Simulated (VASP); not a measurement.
# SrAs2Ru2 (I4/mmm) in VASP: single point with r2SCAN

Aim: the single point of SrAs2Ru2 with r2SCAN.

Everything below comes from runs of VASP 6.6.1. Logs are shortened: lines on timing, memory, paths and dates and some standing lists are left out, and cuts for length are marked.

## (1) The cell of the first run

It takes space group I4/mmm (No. 139, tetragonal). The conventional cell has a = 4.153 Å, b = 4.153 Å, c = 10.831 Å, α = 90.00°, β = 90.00°, γ = 90.00°. Sr (site symmetry 4/mmm) has 10 As at 3.30 to 3.92 Å and 8 Ru at 3.41 Å and 4 Sr at 4.15 Å within 4.3 Å. As (site symmetry 4mm) has 4 Ru at 2.40 Å and 1 As at 3.00 Å and 4 Sr at 3.30 Å within 3.3 Å. Within 3.2 Å of Ru (site symmetry -4m2) lie 4 As at 2.40 Å and 4 Ru at 2.94 Å.

## (2) Single point, r2SCAN (18.68 Å³/atom)

POSCAR reads:

```
SrAs2Ru2
1.0
   -2.0763949683      2.0763949683      5.4156061133
    2.0763949683     -2.0763949683      5.4156061133
    2.0763949683      2.0763949683     -5.4156061133
Sr As Ru
1 2 2
Direct
    0.0000000000      0.0000000000      0.0000000000
    0.6384928643      0.6384928643      0.0000000000
    0.3615071357      0.3615071357      0.0000000000
    0.2500000000      0.7500000000      0.5000000000
    0.7500000000      0.2500000000      0.5000000000
```

INCAR.step1 reads:

```
  PREC = Accurate
  ENCUT = 520
  ISMEAR = 0
  SIGMA = 0.1
  LREAL = F
  LASPH = T
  NELM = 60
  NBANDS = 32
  GGA = PE
  ALGO = Normal
  EDIFF = 1E-4
  LWAVE = T
  LCHARG = F
```

INCAR.step2 reads:

```
  PREC = Accurate
  ENCUT = 520
  EDIFF = 1E-7
  ISMEAR = 0
  SIGMA = 0.1
  LREAL = F
  LASPH = T
  NELM = 60
  ALGO = Normal
  ISIF = 2
  LWAVE = F
  LCHARG = F
  METAGGA = R2SCAN
  LMIXTAU = T
  NBANDS = 32
  ISTART = 1
```

KPOINTS reads:

```
regular mesh
0
Gamma
  12 12 12
```

Potentials or basis: VASP PAW PBE potentials, release 64 (Sr_sv, As, Ru_pv).

The run is started by

```sh
cat potpaw_PBE.64/Sr_sv/POTCAR potpaw_PBE.64/As/POTCAR potpaw_PBE.64/Ru_pv/POTCAR > POTCAR
cp INCAR.step1 INCAR
mpirun -np 1 vasp_std > vasp.out
cp INCAR.step2 INCAR
mpirun -np 1 vasp_std > vasp.out
```

OUTCAR:

```text
PREC = Accurate
   ENCUT = 520
   EDIFF = 1E-7
   ISMEAR = 0
   LREAL = F
   LASPH = T
   NELM = 60
   ISIF = 2
   METAGGA = R2SCAN
   ISTART = 1

 ion  position               nearest neighbor table
   1  0.000  0.000  0.000-   2 3.30   2 3.30   2 3.30   3 3.30   2 3.30   3 3.30   3 3.30   3 3.30
                             4 3.41   4 3.41   5 3.41   5 3.41   5 3.41   4 3.41   4 3.41   5 3.41
   2  0.638  0.638  0.000-   4 2.40   5 2.40   4 2.40   5 2.40   1 3.30   1 3.30   1 3.30   1 3.30
                             1 3.92
   3  0.362  0.362  0.000-   4 2.40   5 2.40   4 2.40   5 2.40   1 3.30   1 3.30   1 3.30   1 3.30
                             1 3.92
   4  0.250  0.750  0.500-   3 2.40   2 2.40   3 2.40   2 2.40   5 2.94   5 2.94   5 2.94   5 2.94
                             1 3.41   1 3.41   1 3.41   1 3.41
   5  0.750  0.250  0.500-   3 2.40   2 2.40   3 2.40   2 2.40   4 2.94   4 2.94   4 2.94   4 2.94
                             1 3.41   1 3.41   1 3.41   1 3.41

  LATTYP: Found a body centered tetragonal cell.
 ALAT       =     4.1527899366
 C/A-ratio  =     2.6081772476

  Lattice vectors:

 A1 = (  -2.0763949683,   2.0763949683,   5.4156061133)
 A2 = (   2.0763949683,  -2.0763949683,   5.4156061133)
 A3 = (   2.0763949683,   2.0763949683,  -5.4156061133)

Analysis of symmetry for initial positions (statically):
=====================================================================
 Subroutine PRICEL returns:
 Original cell was already a primitive cell.

 Routine SETGRP: Setting up the symmetry group for a
 body centered tetragonal supercell.

 Subroutine GETGRP returns: Found 16 space group operations
 (whereof 16 operations were pure point group operations)
 out of a pool of 16 trial point group operations.

The static configuration has the point symmetry D_4h.

Analysis of symmetry for dynamics (positions and initial velocities):
=====================================================================
 Subroutine PRICEL returns:
 Original cell was already a primitive cell.

 Routine SETGRP: Setting up the symmetry group for a
 body centered tetragonal supercell.

 Subroutine GETGRP returns: Found 16 space group operations
 (whereof 16 operations were pure point group operations)
 out of a pool of 16 trial point group operations.

The dynamic configuration has the point symmetry D_4h.

 Subroutine INISYM returns: Found 16 space group operations
 (whereof 16 operations are pure point group operations),
 and found     1 'primitive' translations

[... 104 lines left out ...]
   IBRION =     -1    ionic relax: 0-MD 1-quasi-New 2-CG
   NFREE  =      0    steps in history (QN), initial steepest desc. (CG)
   ISIF   =      2    stress and relaxation
   ISYM   =      2    0-nonsym 1-usesym 2-fastsym
   POTIM  = 0.5000    time-step for ionic-motion
   TEBEG  =    0.0;   TEEND  =   0.0 temperature during run
   PSTRESS=    0.0 pullay stress
   NELECT =      48.0000    total number of electrons
   NUPDOWN=      -1.0000    fix difference up-down
   EMIN   =  10.00;   EMAX   =-10.00  energy-range for DOS
   EFERMI =   0.00;   METHOD = LEGACY
   ISMEAR =     0;   SIGMA  =   0.10  broadening in eV -4-tet -1-fermi 0-gaus
   EFERMI_NEDOS =   21; number of points for ismear=-14 and -15
   IALGO  =     38    algorithm
   IMIX   =      4    mixing-type and parameters
     AMIX     =   0.40;   BMIX     =  1.00
     AMIX_MAG =   1.60;   BMIX_MAG =  1.00
  volume/ion in A,a.u.               =      18.68       126.05
  Fermi-wavevector in a.u.,A,eV,Ry     =   1.311333  2.478060 23.396491  1.719594
  Thomas-Fermi vector in A             =   2.441801
   LORBIT       =      0    0 simple, 1 ext, 2 COOP (PROOUT), +10 PAW based schemes
   METAGGA = R2SCAN    functional components
   LHFCALC =     F    Hartree Fock is set to
   AEXX    =    0.0000 exact exchange contribution
   IVDW    =     0    specifies the selected vdW correction
   LEPSILON=     F    determine dielectric tensor
   LRPA    =     F    only Hartree local field effects (RPA)
 non-spin polarized calculation
 Gauss-broadening in eV      SIGMA  =   0.10
  energy-cutoff  :      520.00
  volume of cell :       93.40
 maximum number of plane-waves:      2540
 NGX is ok and might be reduce to    48
   NGX = 23   NGY = 23   NGZ = 23

 number of electron      48.0000002 magnetization

 Free energy of the ion-electron system (eV)
  ---------------------------------------------------
  ext. energy  EPLUGINS =         0.00000000
  ---------------------------------------------------
  free energy    TOTEN  =       -99.14358650 eV

  energy without entropy =      -99.13589086  energy(sigma->0) =      -99.13973868

 E-fermi :   7.6050     XC(G=0): -11.9581

 val. band max:        7.6024076282   @ k =  -0.2500   0.3333   0.2500
 cond. band min:       7.6107736454   @ k =  -0.4167   0.2500   0.0833
 fundamental gap:      0.0083660172
 Fermi energy:         7.6049774474

 k-point     1 :       0.0000    0.0000    0.0000
  band No.  band energies     occupation
      1     -36.4400      2.00000
      2     -36.4400      2.00000
      3     -36.1978      2.00000
      4     -36.1978      2.00000
      5     -36.1415      2.00000
      6     -36.0748      2.00000
[... 829 lines left out ...]
     31      12.7888      0.00000
     32      13.2346      0.00000

 [... further k-points ...]

------------------------ aborting loop because EDIFF is reached ----------------------------------------

  FORCE on cell =-STRESS in cart. coord.  units (eV):
  Direction    XX          YY          ZZ          XY          YZ          ZX
  --------------------------------------------------------------------------------------
  -------------------------------------------------------------------------------------
  Total        2.9150681      2.9150681      2.7989197      0.0000000     -0.0000000      0.0000000
  in kB       50.0071714     50.0071714     48.0146787      0.0000000     -0.0000000      0.0000000
  external PRESSURE =      49.3430072 kB  Pullay stress =       0.0000000 kB

 VOLUME and BASIS-vectors are now :
 -----------------------------------------------------------------------------
  energy-cutoff  :      520.00
  volume of cell :       93.40
      direct lattice vectors                 reciprocal lattice vectors
    -2.076394968  2.076394968  5.415606113     0.000000000  0.240801971  0.092325769
     2.076394968 -2.076394968  5.415606113     0.240801971  0.000000000  0.092325769
     2.076394968  2.076394968 -5.415606113     0.240801971  0.240801971  0.000000000

 POSITION                                       TOTAL-FORCE (eV/Angst)
 -----------------------------------------------------------------------------------
      0.00000      0.00000      0.00000        -0.000000     -0.000000      0.000000
      0.00000      0.00000      6.91565         0.000000      0.000000     -0.020397
      0.00000      0.00000      3.91556        -0.000000     -0.000000      0.020397
      2.07639      0.00000      2.70780        -0.000000     -0.000000     -0.000000
      0.00000      2.07639      2.70780        -0.000000     -0.000000     -0.000000
 -----------------------------------------------------------------------------------
    total drift:                                0.000000     -0.000000      0.000000

  FREE ENERGIE OF THE ION-ELECTRON SYSTEM (eV)
  ---------------------------------------------------
  free  energy   TOTEN  =       -99.1435865028 eV

  energy  without entropy=      -99.1358908609  energy(sigma->0) =      -99.13973868
```

OSZICAR.step1:

```text
N       E                     dE             d eps       ncg     rms          rms(c)
DAV:   1     0.418824572241E+03    0.41882E+03   -0.26535E+04 10672   0.148E+03
DAV:   2    -0.165257685175E+02   -0.43535E+03   -0.41725E+03 11568   0.396E+02
DAV:   3    -0.330099973086E+02   -0.16484E+02   -0.16139E+02 14280   0.733E+01
DAV:   4    -0.334581050517E+02   -0.44811E+00   -0.44695E+00 15184   0.939E+00
DAV:   5    -0.334634778438E+02   -0.53728E-02   -0.53716E-02 13560   0.103E+00    0.263E+01
DAV:   6    -0.328526595167E+02    0.61082E+00   -0.38371E+00 12144   0.133E+01    0.112E+01
DAV:   7    -0.327230255499E+02    0.12963E+00   -0.15075E+00 12432   0.842E+00    0.819E+00
DAV:   8    -0.325931647943E+02    0.12986E+00   -0.45187E-01 12200   0.486E+00    0.134E+00
DAV:   9    -0.325941027656E+02   -0.93797E-03   -0.24033E-02 14160   0.723E-01    0.415E-01
DAV:  10    -0.325933646977E+02    0.73807E-03   -0.55342E-03 12376   0.474E-01    0.883E-02
DAV:  11    -0.325933805707E+02   -0.15873E-04   -0.37137E-04 11480   0.113E-01
   1 F= -.32593381E+02 E0= -.32589320E+02  d E =-.812207E-02
```

Run time: 1.9 h. Hardware: 1 thread of Intel Xeon 8259CL, shared host; peak memory 0.71 GiB.

Results:

```yaml
Free_energy: -99.1436 eV
Pressure: 4.9 GPa
Largest_force: 0.020 eV/Å
Band_gap_on_the_k_mesh: zero (bands 24 and 25 overlap by 1.95 eV)
```

Forces on the atoms (eV/Å):
```
Sr   0.000  0.000  0.000
As   0.000  0.000 -0.020
As   0.000  0.000  0.020
Ru   0.000  0.000  0.000
Ru   0.000  0.000  0.000
```

Caveat: the cell stands under pressure; the PAW data sets were made with another functional, which shifts forces and pressure a little.
